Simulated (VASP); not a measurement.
# ReWO6 (Fm-3m) in VASP: further runs

Runs on ReWO6. Level: PBEsol. Tasks: single point.

Program: VASP 6.6.1. These are calculated values, not measurements. Logs are shortened: lines on timing, memory, paths and dates and some standing lists are left out, and cuts for length are marked.

## 1. The cell of the first run

The structure is cubic, space group Fm-3m (No. 225). Conventional cell: a = 7.665 Å, b = 7.665 Å, c = 7.665 Å, α = 90.00°, β = 90.00°, γ = 90.00°. Within 2.5 Å of Re (site symmetry m-3m) lie 6 O at 1.89 Å. Within 2.6 Å of W (site symmetry m-3m) lie 6 O at 1.94 Å. O (site symmetry 4mm) has 1 Re at 1.89 Å and 1 W at 1.94 Å within 2.5 Å.

## 2. Single point, PBEsol

Contents of INCAR:

```
ALGO = Normal
EDIFF = 1E-6
ENCUT = 520
GGA = PS
ISIF = 2
ISMEAR = 1
LASPH = T
LCHARG = F
LREAL = F
LWAVE = F
NBANDS = 38
NELM = 100
PREC = Accurate
SIGMA = 0.1
```

Contents of KPOINTS:

```
k-points
0
Gamma
  5 5 5
```

Contents of POSCAR:

```
ReWO6
1.0
    0.0000000000      3.8326270000      3.8326270000
    3.8326270000      0.0000000000      3.8326270000
    3.8326270000      3.8326270000      0.0000000000
Re W O
1 1 6
Direct
    0.5000000000      0.5000000000      0.5000000000
    0.0000000000      0.0000000000      0.0000000000
    0.7469760000      0.7469760000      0.2530240000
    0.2530240000      0.2530240000      0.7469760000
    0.7469760000      0.2530240000      0.7469760000
    0.7469760000      0.2530240000      0.2530240000
    0.2530240000      0.7469760000      0.7469760000
    0.2530240000      0.7469760000      0.2530240000
```

Potentials or basis: VASP PAW PBE potentials, release 64 (Re, W_sv, O).

The run is started by

```bash
$ cat potpaw_PBE.64/Re/POTCAR potpaw_PBE.64/W_sv/POTCAR potpaw_PBE.64/O/POTCAR > POTCAR
$ mpirun -np 1 vasp_std > vasp.out
```

OUTCAR:

```text
EDIFF = 1E-6
   ENCUT = 520
   GGA = PS
   ISIF = 2
   ISMEAR = 1
   LASPH = T
   LREAL = F
   NELM = 100
   PREC = Accurate

 ion  position               nearest neighbor table
   1  0.500  0.500  0.500-   3 1.89   4 1.89   5 1.89   6 1.89   7 1.89   8 1.89
   2  0.000  0.000  0.000-   3 1.94   4 1.94   5 1.94   6 1.94   7 1.94   8 1.94
   3  0.747  0.747  0.253-   1 1.89   2 1.94
   4  0.253  0.253  0.747-   1 1.89   2 1.94
   5  0.747  0.253  0.747-   1 1.89   2 1.94
   6  0.747  0.253  0.253-   1 1.89   2 1.94
   7  0.253  0.747  0.747-   1 1.89   2 1.94
   8  0.253  0.747  0.253-   1 1.89   2 1.94

  LATTYP: Found a face centered cubic cell.
 ALAT       =     7.6652540000

  Lattice vectors:

 A1 = (   0.0000000000,   3.8326270000,   3.8326270000)
 A2 = (   3.8326270000,   0.0000000000,   3.8326270000)
 A3 = (   3.8326270000,   3.8326270000,   0.0000000000)

Analysis of symmetry for initial positions (statically):
=====================================================================
 Subroutine PRICEL returns:
 Original cell was already a primitive cell.

 Routine SETGRP: Setting up the symmetry group for a
 face centered cubic supercell.

 Subroutine GETGRP returns: Found 48 space group operations
 (whereof 48 operations were pure point group operations)
 out of a pool of 48 trial point group operations.

The static configuration has the point symmetry O_h .

Analysis of symmetry for dynamics (positions and initial velocities):
=====================================================================
 Subroutine PRICEL returns:
 Original cell was already a primitive cell.

 Routine SETGRP: Setting up the symmetry group for a
 face centered cubic supercell.

 Subroutine GETGRP returns: Found 48 space group operations
 (whereof 48 operations were pure point group operations)
 out of a pool of 48 trial point group operations.

The dynamic configuration has the point symmetry O_h .

 Subroutine INISYM returns: Found 48 space group operations
 (whereof 48 operations are pure point group operations),
 and found     1 'primitive' translations

----------------------------------------------------------------------------------------

                                     Primitive cell

  volume of cell :     112.5951

  direct lattice vectors                    reciprocal lattice vectors
     0.000000000  3.832627000  3.832627000    -0.130458821  0.130458821  0.130458821
     3.832627000  0.000000000  3.832627000     0.130458821 -0.130458821  0.130458821
     3.832627000  3.832627000  0.000000000     0.130458821  0.130458821 -0.130458821

  length of vectors
     5.420153083  5.420153083  5.420153083     0.225961306  0.225961306  0.225961306

  position of ions in fractional coordinates (direct lattice)
     0.500000000  0.500000000  0.500000000
     0.000000000  0.000000000  0.000000000
     0.746976000  0.746976000  0.253024000
     0.253024000  0.253024000  0.746976000
     0.746976000  0.253024000  0.746976000
     0.746976000  0.253024000  0.253024000
     0.253024000  0.746976000  0.746976000
     0.253024000  0.746976000  0.253024000

  ion indices of the primitive-cell ions
   primitive index   ion index
                 1           1
                 2           2
                 3           3
                 4           4
                 5           5
                 6           6
                 7           7
                 8           8

----------------------------------------------------------------------------------------

 KPOINTS: k-points

Automatic generation of k-mesh.
 Grid dimensions read from file:
 generate k-points for:    5    5    5

 Generating k-lattice:

  Cartesian coordinates                     Fractional coordinates (reciprocal lattice)
    -0.026091764  0.026091764  0.026091764     0.200000000  0.000000000  0.000000000
     0.026091764 -0.026091764  0.026091764     0.000000000  0.200000000  0.000000000
     0.026091764  0.026091764 -0.026091764     0.000000000  0.000000000  0.200000000

  Length of vectors
     0.045192261  0.045192261  0.045192261

  Shift w.r.t. Gamma in fractional coordinates (k-lattice)
     0.000000000  0.000000000  0.000000000

 Subroutine IBZKPT returns following result:
 ===========================================

 Found     10 irreducible k-points:

 Following reciprocal coordinates:
            Coordinates               Weight
  0.000000  0.000000  0.000000      1.000000
  0.200000  0.000000  0.000000      8.000000
  0.400000  0.000000  0.000000      8.000000
  0.200000  0.200000  0.000000      6.000000
  0.400000  0.200000  0.000000     24.000000
 -0.400000  0.200000  0.000000     24.000000
 -0.200000  0.200000  0.000000     12.000000
  0.400000  0.400000  0.000000      6.000000
 -0.400000  0.400000  0.000000     12.000000
 -0.400000  0.400000  0.200000     24.000000
   k-points           NKPTS =     10   k-points in BZ     NKDIM =     10   number of bands    NBANDS=     38
   number of dos      NEDOS =    301   number of ions     NIONS =      8
   total plane-waves  NPLWV =  64000
   dimension x,y,z NGX =    40 NGY =   40 NGZ =   40
   dimension x,y,z NGXF=    80 NGYF=   80 NGZF=   80
   ions per type =               1   1   6
   NGX,Y,Z   is equivalent  to a cutoff of  12.27, 12.27, 12.27 a.u.
   NGXF,Y,Z  is equivalent  to a cutoff of  24.54, 24.54, 24.54 a.u.
 SYSTEM =  unknown system
   PREC   = accura    normal or accurate (medium, high low for compatibility)
   ISTART =      0    job   : 0-new  1-cont  2-samecut
   ICHARG =      2    charge: 1-file 2-atom 10-const
   ISPIN  =      1    spin polarized calculation?
   LNONCOLLINEAR =      F non collinear calculations
   LSORBIT =      F    spin-orbit coupling
   LASPH  =      T    aspherical Exc in radial PAW
   ENCUT  =  520.0 eV  38.22 Ry    6.18 a.u.  10.08 10.08 10.08*2*pi/ulx,y,z
   NELM   =    100;   NELMIN=  2; NELMDL= -5     # of ELM steps
   EDIFF  = 0.1E-05   stopping-criterion for ELM
   LREAL  =      F    real-space projection
[... 7 lines left out ...]
   TEBEG  =    0.0;   TEEND  =   0.0 temperature during run
   PSTRESS=    0.0 pullay stress
   NELECT =      57.0000    total number of electrons
   NUPDOWN=      -1.0000    fix difference up-down
   EMIN   =  10.00;   EMAX   =-10.00  energy-range for DOS
   EFERMI =   0.00;   METHOD = LEGACY
   ISMEAR =     1;   SIGMA  =   0.10  broadening in eV -4-tet -1-fermi 0-gaus
   EFERMI_NEDOS =   21; number of points for ismear=-14 and -15
   IALGO  =     38    algorithm
   IMIX   =      4    mixing-type and parameters
     AMIX     =   0.40;   BMIX     =  1.00
     AMIX_MAG =   1.60;   BMIX_MAG =  1.00
  volume/ion in A,a.u.               =      14.07        94.98
  Fermi-wavevector in a.u.,A,eV,Ry     =   1.304748  2.465616 23.162106  1.702367
  Thomas-Fermi vector in A             =   2.435663
   LORBIT       =      0    0 simple, 1 ext, 2 COOP (PROOUT), +10 PAW based schemes
   GGA     = PS    functional components
   LHFCALC =     F    Hartree Fock is set to
   AEXX    =    0.0000 exact exchange contribution
   IVDW    =     0    specifies the selected vdW correction
   LEPSILON=     F    determine dielectric tensor
   LRPA    =     F    only Hartree local field effects (RPA)
 non-spin polarized calculation
 Methfessel and Paxton  Order N= 1 SIGMA  =   0.10
  energy-cutoff  :      520.00
  volume of cell :      112.60
 maximum number of plane-waves:      3071
   NGX = 21   NGY = 21   NGZ = 21

 number of electron      57.0000002 magnetization

 Free energy of the ion-electron system (eV)
  ---------------------------------------------------
  ext. energy  EPLUGINS =         0.00000000
  ---------------------------------------------------
  free energy    TOTEN  =       -73.26327406 eV

  energy without entropy =      -73.25644890  energy(sigma->0) =      -73.26099901

 E-fermi :   1.7121     XC(G=0):  -9.7519

 val. band max:        1.7042599134   @ k =   0.2000   0.0000   0.0000
 cond. band min:       2.1936638471   @ k =  -0.2000   0.2000   0.0000
 fundamental gap:      0.4894039338
 Fermi energy:         1.7121082127

 k-point     1 :       0.0000    0.0000    0.0000
  band No.  band energies     occupation
      1     -73.7845      2.00000
      2     -37.9660      2.00000
      3     -37.9660      2.00000
      4     -37.9660      2.00000
      5     -17.6401      2.00000
      6     -16.7963      2.00000
[... 30 lines left out ...]
     37       7.5085      0.00000
     38      10.0165      0.00000

 k-point     2 :       0.2000    0.0000    0.0000
  band No.  band energies     occupation
      1     -73.7845      2.00000
      2     -37.9662      2.00000
      3     -37.9661      2.00000
      4     -37.9661      2.00000
      5     -17.4885      2.00000
      6     -16.7078      2.00000
[... 30 lines left out ...]
     37       8.0241      0.00000
     38      10.3238      0.00000

 k-point     3 :       0.4000    0.0000    0.0000
  band No.  band energies     occupation
      1     -73.7845      2.00000
      2     -37.9665      2.00000
      3     -37.9661      2.00000
      4     -37.9661      2.00000
      5     -17.0701      2.00000
      6     -16.4654      2.00000
[... 30 lines left out ...]
     37       9.2653      0.00000
     38      10.1494      0.00000

 k-point     4 :       0.2000    0.2000    0.0000
  band No.  band energies     occupation
      1     -73.7845      2.00000
      2     -37.9662      2.00000
      3     -37.9661      2.00000
      4     -37.9661      2.00000
      5     -17.4911      2.00000
      6     -16.7889      2.00000
[... 30 lines left out ...]
     37       8.2687      0.00000
     38      10.4586      0.00000
[... 129 lines left out ...]
      4     -37.9662      2.00000
      5     -17.3578      2.00000
      6     -16.9254      2.00000
[... 30 lines left out ...]
     37       8.3458      0.00000
     38       9.9780      0.00000

 k-point     9 :      -0.4000    0.4000    0.0000
  band No.  band energies     occupation
      1     -73.7845      2.00000
      2     -37.9663      2.00000
      3     -37.9663      2.00000
      4     -37.9662      2.00000
      5     -17.2222      2.00000
      6     -17.0439      2.00000
[... 30 lines left out ...]
     37       8.9400      0.00000
     38      10.5110      0.00000

 k-point    10 :      -0.4000    0.4000    0.2000
  band No.  band energies     occupation
      1     -73.7845      2.00000
      2     -37.9663      2.00000
      3     -37.9662      2.00000
      4     -37.9662      2.00000
      5     -17.1862      2.00000
      6     -16.9672      2.00000
[... 30 lines left out ...]
     37       9.4258      0.00000
     38      10.3050      0.00000

------------------------ aborting loop because EDIFF is reached ----------------------------------------

  FORCE on cell =-STRESS in cart. coord.  units (eV):
  Direction    XX          YY          ZZ          XY          YZ          ZX
  --------------------------------------------------------------------------------------
  -------------------------------------------------------------------------------------
  Total       -5.7079840     -5.7079840     -5.7079840      0.0000000      0.0000000      0.0000000
  in kB      -81.2219980    -81.2219980    -81.2219980      0.0000000      0.0000000      0.0000000
  external PRESSURE =     -81.2219980 kB  Pullay stress =       0.0000000 kB

 VOLUME and BASIS-vectors are now :
 -----------------------------------------------------------------------------
  energy-cutoff  :      520.00
  volume of cell :      112.60
      direct lattice vectors                 reciprocal lattice vectors
     0.000000000  3.832627000  3.832627000    -0.130458821  0.130458821  0.130458821
     3.832627000  0.000000000  3.832627000     0.130458821 -0.130458821  0.130458821
     3.832627000  3.832627000  0.000000000     0.130458821  0.130458821 -0.130458821

 POSITION                                       TOTAL-FORCE (eV/Angst)
 -----------------------------------------------------------------------------------
      3.83263      3.83263      3.83263        -0.000000      0.000000     -0.000000
      0.00000      0.00000      0.00000        -0.000000      0.000000     -0.000000
      3.83263      3.83263      5.72576        -0.000000      0.000000      0.531036
      3.83263      3.83263      1.93949        -0.000000      0.000000     -0.531036
      3.83263      5.72576      3.83263        -0.000000      0.531036     -0.000000
      1.93949      3.83263      3.83263        -0.531036      0.000000     -0.000000
      5.72576      3.83263      3.83263         0.531036      0.000000     -0.000000
      3.83263      1.93949      3.83263        -0.000000     -0.531036     -0.000000
 -----------------------------------------------------------------------------------
    total drift:                                0.000000      0.000000      0.000000

  FREE ENERGIE OF THE ION-ELECTRON SYSTEM (eV)
  ---------------------------------------------------
  free  energy   TOTEN  =       -73.2632740603 eV

  energy  without entropy=      -73.2564488969  energy(sigma->0) =      -73.26099901
```

It took 86 s on 1 thread of Intel Xeon 8259CL, shared host; peak memory 0.26 GiB.

Results:

```
Free energy            : -73.2633 eV
Pressure               : -8.1 GPa
Largest force          : 0.531 eV/Å
Band gap on the k mesh : zero (an odd number of electrons rules out a gap without spin polarisation)
```

Forces on the atoms (eV/Å):
```
Re   0.000  0.000  0.000
W    0.000  0.000  0.000
O    0.000  0.000  0.531
O    0.000  0.000 -0.531
O    0.000  0.531  0.000
O   -0.531  0.000  0.000
O    0.531  0.000  0.000
O    0.000 -0.531  0.000
```

Caveat: the cell stands under tension; the PAW data sets were made with another functional, which shifts forces and pressure a little; spin-orbit coupling is left out, which moves the levels of the heavy elements; an odd number of electrons without spin polarisation forces a metal; a magnetic or distorted state may lie lower.

## 3. Single point, PBEsol

Contents of INCAR:

```
SYSTEM = ReWO6
PREC = Accurate
ENCUT = 520
EDIFF = 1E-6
ISMEAR = 1
SIGMA = 0.1
LREAL = .FALSE.
LASPH = .TRUE.
NELM = 100
ALGO = Normal
ISIF = 2
LWAVE = .FALSE.
LCHARG = .FALSE.
GGA = PS
NBANDS = 38
```

Contents of KPOINTS:

```
regular mesh
0
G
  5 5 5
  0 0 0
```

POSCAR is that of step 2.

Potentials or basis: VASP PAW PBE potentials, release 64 (Re, W_sv, O).

The run is started by

```bash
$ cat potpaw_PBE.64/Re/POTCAR potpaw_PBE.64/W_sv/POTCAR potpaw_PBE.64/O/POTCAR > POTCAR
$ mpirun -np 1 vasp_std > vasp.out
```

Wall time 85 s (1 thread of Intel Xeon 8259CL, shared host); peak memory 0.26 GiB.

It converged, with:

- Free energy: -73.2633 eV
- Pressure: -8.1 GPa
- Largest force: 0.531 eV/Å
- Band gap on the k mesh: zero (an odd number of electrons rules out a gap without spin polarisation)

Forces on the atoms (eV/Å):
```
Re   0.000  0.000  0.000
W    0.000  0.000  0.000
O    0.000  0.000  0.531
O    0.000  0.000 -0.531
O    0.000  0.531  0.000
O   -0.531  0.000  0.000
O    0.531  0.000  0.000
O    0.000 -0.531  0.000
```

Levels at points of the mesh, in eV from the Fermi level:
```csv
k point,band 25,band 26,band 27,band 28,band 29,band 30,band 31,band 32,band 33,band 34
"(0.00, 0.00, 0.00)",-2.05,-1.00,-1.00,-1.00,-0.98,-0.98,-0.98,3.62,3.62,3.84
```

Caveat: the cell stands under tension; the PAW data sets were made with another functional, which shifts forces and pressure a little; spin-orbit coupling is left out, which moves the levels of the heavy elements; an odd number of electrons without spin polarisation forces a metal; a magnetic or distorted state may lie lower.
